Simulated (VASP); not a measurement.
## BeSe: what moves the LDA gap besides the functional

How far does the LDA gap of BeSe depend on mesh and cell? The starting structure is a measured crystal structure from the Crystallography Open Database. Cell and atoms stay as given unless a step says otherwise.

Program: VASP 6.6.1. Level of theory: Kohn-Sham DFT with plane waves and PAW; LDA. Results are calculated unless marked as measured.

The database entry behind the starting cell differs from later determinations by our own check (about 1.3 % short), so it need not match the best structure at ambient conditions.

**1. The starting structure**

The structure is cubic, space group F-43m (No. 216). The conventional cell has a = 5.070 Å, b = 5.070 Å, c = 5.070 Å, α = 90.00°, β = 90.00°, γ = 90.00°. Se has 4 Be at 2.20 Å nearest. Nearest to Be lie 4 Se at 2.20 Å. Farther neighbours and most contacts between anions are not listed.

**2. Reference bands**

INCAR reads:

```
SYSTEM = BeSe
PREC = Accurate
ENCUT = 350
EDIFF = 1E-06
NELM = 100
ISMEAR = 0
SIGMA = 0.03
LREAL = .FALSE.
ALGO = Normal
GGA = CA
NBANDS = 16
LORBIT = 11
LWAVE = .FALSE.
LCHARG = .FALSE.
KPAR = 4
LASPH = .TRUE.
```

POSCAR reads:

```
BeSe
1.0
    0.0000000000      2.5350000000      2.5350000000
    2.5350000000      0.0000000000      2.5350000000
    2.5350000000      2.5350000000      0.0000000000
Se Be
1 1
Direct
    0.7500000000      0.7500000000      0.7500000000
    0.0000000000      0.0000000000      0.0000000000
```

KPOINTS reads:

```
Automatic mesh
0
Gamma
8 8 8
0 0 0
```

KPOINTS_OPT reads:

```
Line mode
10
Line-mode
Reciprocal
  0.00000000   0.00000000   0.00000000 GAMMA
  0.50000000   0.00000000   0.50000000 X

  0.50000000   0.00000000   0.50000000 X
  0.50000000   0.25000000   0.75000000 W

  0.50000000   0.25000000   0.75000000 W
  0.37500000   0.37500000   0.75000000 K

  0.37500000   0.37500000   0.75000000 K
  0.00000000   0.00000000   0.00000000 GAMMA

  0.00000000   0.00000000   0.00000000 GAMMA
  0.50000000   0.50000000   0.50000000 L

  0.50000000   0.50000000   0.50000000 L
  0.62500000   0.25000000   0.62500000 U

  0.62500000   0.25000000   0.62500000 U
  0.50000000   0.25000000   0.75000000 W

  0.50000000   0.25000000   0.75000000 W
  0.50000000   0.50000000   0.50000000 L

  0.50000000   0.50000000   0.50000000 L
  0.37500000   0.37500000   0.75000000 K

  0.62500000   0.25000000   0.62500000 U
  0.50000000   0.00000000   0.50000000 X
```

PAW data sets: Se and Be (LDA family, release 64).

The run is started by

```
mpirun -np 4 vasp_std
```

The log of the run:

```text
[banner, memory and clock lines left out]
running    4 mpi-ranks, on    1 nodes
 distrk:  each k-point on    1 cores,    4 groups
 distr:  one band on    1 cores,    1 groups

 POSCAR found type information on POSCAR SeBe
 POSCAR found :  2 types and       2 ions
 LDA part: xc-table for (Slater(with rela. corr.)+CA(PZ))
 , standard interpolation
 POSCAR, INCAR and KPOINTS ok, starting setup
 FFT: planning ... GRIDC
 FFT: planning ... GRID_SOFT
 FFT: planning ... GRID
 WAVECAR not read
 entering main loop
       N       E                     dE             d eps       ncg     rms          rms(c)
DAV:   1     0.142010258918E+02    0.14201E+02   -0.27509E+03   928   0.307E+02
DAV:   2    -0.942683471757E+01   -0.23628E+02   -0.22769E+02  1240   0.764E+01
DAV:   3    -0.102167956208E+02   -0.78996E+00   -0.78928E+00  1096   0.129E+01
DAV:   4    -0.102187856207E+02   -0.19900E-02   -0.19900E-02  1240   0.754E-01
DAV:   5    -0.102187909069E+02   -0.52862E-05   -0.52863E-05  1080   0.370E-02    0.374E+00
DAV:   6    -0.100702052000E+02    0.14859E+00   -0.60573E-02  1144   0.891E-01    0.225E+00
DAV:   7    -0.100074487124E+02    0.62756E-01   -0.10239E-01  1192   0.117E+00    0.250E-01
DAV:   8    -0.100076696168E+02   -0.22090E-03   -0.34818E-03  1064   0.263E-01    0.248E-02
DAV:   9    -0.100076695894E+02    0.27404E-07   -0.19898E-05  1248   0.233E-02    0.205E-02
DAV:  10    -0.100076702010E+02   -0.61160E-06   -0.44308E-06  1112   0.758E-03
   1 F= -.10007670E+02 E0= -.10007670E+02  d E =-.617039E-18
 Start KPOINTS_OPT (optional k-point list driver)
k-point batch [1-29\100]
       N       E                     dE             ncg
DAV:   1     0.253964512412E+03   -0.59655E+04      936
DAV:   2    -0.402901399748E+03   -0.65687E+03     1248
DAV:   3    -0.421766742745E+03   -0.18865E+02     1168
DAV:   4    -0.421813257945E+03   -0.46515E-01     1200
DAV:   5    -0.421813379506E+03   -0.12156E-03     1160
DAV:   6    -0.421813380040E+03   -0.53452E-06     1064
[...]
k-point batch [88-100\100]
       N       E                     dE             ncg
DAV:   1     0.384528344184E+04   -0.36797E+04      416
DAV:   2     0.354351815411E+04   -0.30177E+03      552
DAV:   3     0.353466364550E+04   -0.88545E+01      520
DAV:   4     0.353463933413E+04   -0.24311E-01      544
DAV:   5     0.353463925726E+04   -0.76869E-04      496
DAV:   6     0.353463925687E+04   -0.38871E-06      528
```

Wall time 7.4 s (4 MPI ranks of AMD EPYC 7R43, shared host); peak memory 0.43 GiB; 26 s of CPU time.

The logs omit lines about the potential files and the build; timing stands in the text.

Parts of OUTCAR (step 2):

```text
ion  position               nearest neighbor table
   1  0.750  0.750  0.750-   2 2.20   2 2.20   2 2.20   2 2.20
   2  0.000  0.000  0.000-   1 2.20   1 2.20   1 2.20   1 2.20

  LATTYP: Found a face centered cubic cell.
 ALAT       =     5.0700000000

 Subroutine GETGRP returns: Found 24 space group operations
 (whereof 24 operations were pure point group operations)

The static configuration has the point symmetry T_d .

 Found     29 irreducible k-points:

   k-points           NKPTS =     29   k-points in BZ     NKDIM =     29   number of bands    NBANDS=     16

   dimension x,y,z NGX =    24 NGY =   24 NGZ =   24
   dimension x,y,z NGXF=    48 NGYF=   48 NGZF=   48

   ENCUT  =  350.0 eV  25.72 Ry    5.07 a.u.   5.47  5.47  5.47*2*pi/ulx,y,z

   NELECT =       8.0000    total number of electrons

 k-points in reciprocal lattice and weights: Automatic mesh
   0.00000000  0.00000000  0.00000000       0.002
   0.12500000  0.00000000  0.00000000       0.016
   0.25000000  0.00000000  0.00000000       0.016
   0.37500000  0.00000000  0.00000000       0.016
   0.50000000  0.00000000  0.00000000       0.008
   0.12500000  0.12500000  0.00000000       0.012
   0.25000000  0.12500000  0.00000000       0.047
   0.37500000  0.12500000  0.00000000       0.047
   0.50000000  0.12500000  0.00000000       0.047
[...]
-0.37500000  0.50000000  0.12500000       0.023
  -0.25000000  0.50000000  0.25000000       0.012

 average (electrostatic) potential at core
       1 -59.7961       2 -32.6870

 E-fermi :   3.9194

 k-point     1 :       0.0000    0.0000    0.0000
  band No.  band energies     occupation
      1     -10.3540      2.00000
      2       3.7478      2.00000
      3       3.7478      2.00000
      4       3.7478      2.00000
      5       8.2642      0.00000
      6       8.6795      0.00000
      7       8.6795      0.00000
      8       8.6795      0.00000
      9      15.8388      0.00000
    ...

 k-point     2 :       0.1250    0.0000    0.0000
  band No.  band energies     occupation
      1     -10.1907      2.00000
      2       2.3663      2.00000
      3       3.5192      2.00000
      4       3.5192      2.00000
      5       8.3368      0.00000
      6       9.0497      0.00000
      7       9.0497      0.00000
      8      10.0234      0.00000
      9      15.3947      0.00000
    ...

 k-point     3 :       0.2500    0.0000    0.0000
  band No.  band energies     occupation
      1      -9.7440      2.00000
      2       0.1718      2.00000
      3       3.0762      2.00000
      4       3.0762      2.00000
      5       8.2675      0.00000
      6       9.6144      0.00000
      7       9.6144      0.00000
      8      12.2469      0.00000
      9      15.0575      0.00000
    ...

  Total        0.1713589      0.1713589      0.1713589     -0.0000000     -0.0000000      0.0000000
  in kB        8.4266189      8.4266189      8.4266189     -0.0000000     -0.0000000      0.0000000
  external PRESSURE =       8.4266189 kB  Pullay stress =       0.0000000 kB

  energy-cutoff  :      350.00
  volume of cell :       32.58
      direct lattice vectors                 reciprocal lattice vectors
     0.000000000  2.535000000  2.535000000    -0.197238659  0.197238659  0.197238659
     2.535000000  0.000000000  2.535000000     0.197238659 -0.197238659  0.197238659
     2.535000000  2.535000000  0.000000000     0.197238659  0.197238659 -0.197238659

 POSITION                                       TOTAL-FORCE (eV/Angst)
 -----------------------------------------------------------------------------------
      3.80250      3.80250      3.80250        -0.000000     -0.000000     -0.000000
      0.00000      0.00000      0.00000         0.000000      0.000000      0.000000
 -----------------------------------------------------------------------------------
    total drift:                                0.000000      0.000000      0.000000

  FREE ENERGIE OF THE ION-ELECTRON SYSTEM (eV)
  ---------------------------------------------------
  free  energy   TOTEN  =       -10.0076702010 eV

  energy  without entropy=      -10.0076702010  energy(sigma->0) =      -10.00767020

 total charge
# of ion       s       p       d       tot
------------------------------------------
    1        1.428   2.547   0.035   4.009
    2        0.386   0.650   0.000   1.036
--------------------------------------------------
tot          1.814   3.197   0.035   5.045

[... 3 further parts left out ...]
```

Spin-orbit coupling is off here; it would split degenerate levels.

The reference gap is 2.375 eV.

**3. Bands with cell and atoms relaxed by LDA**

Against step 2 the input has another starting structure. The cell comes from a relaxation at this level, not shown (32.91 Å³).

INCAR is that of step 2.

POSCAR reads:

```
BeSe
1.0
    0.0000000000      2.5435254622      2.5435254622
    2.5435254622      0.0000000000      2.5435254622
    2.5435254622      2.5435254622      0.0000000000
Se Be
1 1
Direct
    0.7500000000      0.7500000000      0.7500000000
    0.0000000000      0.0000000000      0.0000000000
```

KPOINTS is that of step 2.

KPOINTS_OPT is that of step 2.

The run is started by

```
mpirun -np 4 vasp_std
```

The log of the run:

```text
[... set-up lines as in an earlier step ...]
 entering main loop
       N       E                     dE             d eps       ncg     rms          rms(c)
DAV:   1     0.132168159172E+02    0.13217E+02   -0.27789E+03   936   0.312E+02
DAV:   2    -0.948963559031E+01   -0.22706E+02   -0.21914E+02  1280   0.741E+01
DAV:   3    -0.102106914203E+02   -0.72106E+00   -0.72060E+00  1128   0.123E+01
DAV:   4    -0.102124373028E+02   -0.17459E-02   -0.17459E-02  1176   0.711E-01
[...]
DAV:   8    -0.100086308793E+02   -0.21208E-03   -0.33897E-03  1008   0.258E-01    0.292E-02
DAV:   9    -0.100086324656E+02   -0.15863E-05   -0.23525E-05  1304   0.251E-02    0.220E-02
DAV:  10    -0.100086326413E+02   -0.17572E-06   -0.48531E-06  1064   0.724E-03
   1 F= -.10008633E+02 E0= -.10008633E+02  d E =-.101334E-14
 Start KPOINTS_OPT (optional k-point list driver)
k-point batch [1-29\100]
       N       E                     dE             ncg
DAV:   1     0.251526084047E+03   -0.63286E+04      928
DAV:   2    -0.414300158928E+03   -0.66583E+03     1240
DAV:   3    -0.436272743713E+03   -0.21973E+02     1176
DAV:   4    -0.436327623066E+03   -0.54879E-01     1200
DAV:   5    -0.436327763297E+03   -0.14023E-03     1160
DAV:   6    -0.436327763905E+03   -0.60846E-06     1048
[...]
k-point batch [88-100\100]
       N       E                     dE             ncg
DAV:   1     0.407542001412E+04   -0.34218E+04      424
DAV:   2     0.377915150023E+04   -0.29627E+03      560
DAV:   3     0.377062278420E+04   -0.85287E+01      512
DAV:   4     0.377060047190E+04   -0.22312E-01      528
DAV:   5     0.377060040492E+04   -0.66974E-04      528
DAV:   6     0.377060040460E+04   -0.32415E-06      496
```

Run time: 8 s. Hardware: 4 MPI ranks; peak memory 0.42 GiB.

Parts of OUTCAR (step 3):

```text
  Total       -0.0026424     -0.0026424     -0.0026424      0.0000000      0.0000000      0.0000000
  in kB       -0.1286400     -0.1286400     -0.1286400      0.0000000      0.0000000      0.0000000
  external PRESSURE =      -0.1286400 kB  Pullay stress =       0.0000000 kB

 POSITION                                       TOTAL-FORCE (eV/Angst)
 -----------------------------------------------------------------------------------
      3.81529      3.81529      3.81529         0.000000      0.000000     -0.000000
      0.00000      0.00000      0.00000        -0.000000     -0.000000      0.000000
 -----------------------------------------------------------------------------------
    total drift:                                0.000000      0.000000      0.000000

  FREE ENERGIE OF THE ION-ELECTRON SYSTEM (eV)
  ---------------------------------------------------
  free  energy   TOTEN  =       -10.0086326413 eV

  energy  without entropy=      -10.0086326413  energy(sigma->0) =      -10.00863264

[... 1 part as in an earlier step ...]

[... 2 further parts left out ...]
[key lines of the parts left out:]
E-fermi :   3.7974
```

With cell and atoms relaxed by LDA the gap is 2.397 eV, +0.022 eV from the reference.

**4. Bands with a 10×10×10 mesh**

Against step 2 the input has a 10×10×10 mesh.

INCAR is that of step 3.

POSCAR reads:

```
BeSe
1.0
    0.0000000000      2.5350000000      2.5350000000
    2.5350000000      0.0000000000      2.5350000000
    2.5350000000      2.5350000000      0.0000000000
Se Be
1 1
Direct
    0.7500000000      0.7500000000      0.7500000000
    0.0000000000      0.0000000000      0.0000000000
```

KPOINTS reads:

```
Automatic mesh
0
Gamma
10 10 10
0 0 0
```

KPOINTS_OPT is that of step 3.

The run is started by

```
mpirun -np 4 vasp_std
```

The log of the run:

```text
[... set-up lines as in an earlier step ...]
 entering main loop
       N       E                     dE             d eps       ncg     rms          rms(c)
DAV:   1     0.139962803978E+02    0.13996E+02   -0.28183E+03  1504   0.311E+02
DAV:   2    -0.947303900682E+01   -0.23469E+02   -0.22549E+02  2056   0.744E+01
DAV:   3    -0.102172511755E+02   -0.74421E+00   -0.74365E+00  1776   0.126E+01
DAV:   4    -0.102190809413E+02   -0.18298E-02   -0.18297E-02  2000   0.728E-01
[...]
DAV:   8    -0.100080538746E+02   -0.22656E-03   -0.35212E-03  1664   0.263E-01    0.264E-02
DAV:   9    -0.100080550117E+02   -0.11372E-05   -0.19602E-05  2144   0.234E-02    0.204E-02
DAV:  10    -0.100080555005E+02   -0.48872E-06   -0.43960E-06  1736   0.758E-03
   1 F= -.10008056E+02 E0= -.10008056E+02  d E =-.340501E-15
 Start KPOINTS_OPT (optional k-point list driver)
k-point batch [1-47\100]
       N       E                     dE             ncg
DAV:   1     0.560941931092E+03   -0.81760E+04     1504
DAV:   2    -0.517204295935E+03   -0.10781E+04     2032
DAV:   3    -0.553414800656E+03   -0.36211E+02     1848
DAV:   4    -0.553498786970E+03   -0.83986E-01     1976
DAV:   5    -0.553498989629E+03   -0.20266E-03     1776
DAV:   6    -0.553498990435E+03   -0.80529E-06     1728
[...]
k-point batch [95-100\100]
       N       E                     dE             ncg
DAV:   1     0.104386605487E+05   -0.14944E+04      200
DAV:   2     0.103107623075E+05   -0.12790E+03      248
DAV:   3     0.103075396888E+05   -0.32226E+01      264
DAV:   4     0.103075311379E+05   -0.85509E-02      216
DAV:   5     0.103075311123E+05   -0.25562E-04      272
DAV:   6     0.103075311122E+05   -0.12966E-06      224
```

It took 8.4 s on 4 MPI ranks; peak memory 0.46 GiB; 30 s of CPU time.

Parts of OUTCAR (step 4):

```text
  Total        0.1706027      0.1706027      0.1706027      0.0000000      0.0000000      0.0000000
  in kB        8.3894351      8.3894351      8.3894351      0.0000000      0.0000000      0.0000000
  external PRESSURE =       8.3894351 kB  Pullay stress =       0.0000000 kB

 POSITION                                       TOTAL-FORCE (eV/Angst)
 -----------------------------------------------------------------------------------
      3.80250      3.80250      3.80250         0.000000      0.000000      0.000000
      0.00000      0.00000      0.00000        -0.000000     -0.000000     -0.000000
 -----------------------------------------------------------------------------------
    total drift:                                0.000000      0.000000      0.000000

  FREE ENERGIE OF THE ION-ELECTRON SYSTEM (eV)
  ---------------------------------------------------
  free  energy   TOTEN  =       -10.0080555005 eV

  energy  without entropy=      -10.0080555005  energy(sigma->0) =      -10.00805550

[... 1 part as in an earlier step ...]

[... 2 further parts left out ...]
[key lines of the parts left out:]
E-fermi :   3.8997
```

With a 10×10×10 mesh the gap is 2.375 eV, +0.000 eV from the reference.

**5. All runs side by side**

| run | gap (eV) | change (eV) | core minutes |
| --- | --- | --- | --- |
| reference | 2.375 | - | 0.493 |
| cell and atoms relaxed by LDA | 2.397 | 0.022 | 0.533 |
| a 10×10×10 mesh | 2.375 | 0.0 | 0.56 |

Core minutes are wall time times ranks of the run shown, on a shared host.

**6. What came out**

* reference gap: 2.375 eV
* gap with cell and atoms relaxed by LDA: 2.397 eV
* gap with a 10×10×10 mesh: 2.375 eV

**Reading.** Among the runs that read a gap along the path, the one with cell and atoms relaxed by LDA moves it most, by +0.022 eV. On finer settings it changes by +0.000 eV with a 10×10×10 mesh. The functional's own error isn't tested here. Further runs on this material are not shown.

[Lines on the potential files, build, host, timing and source positions are cut from VASP's logs without a mark.]

[Logs are printed without paths, hosts, clocks, repeated set-up lines and the standing remarks that a program may print on its own settings, such as how far it seeks lower states.]

[Hosts, paths, dates, database ids (printed as entryN), source tags and the programs' standing remarks are cut or masked in the printed files.]
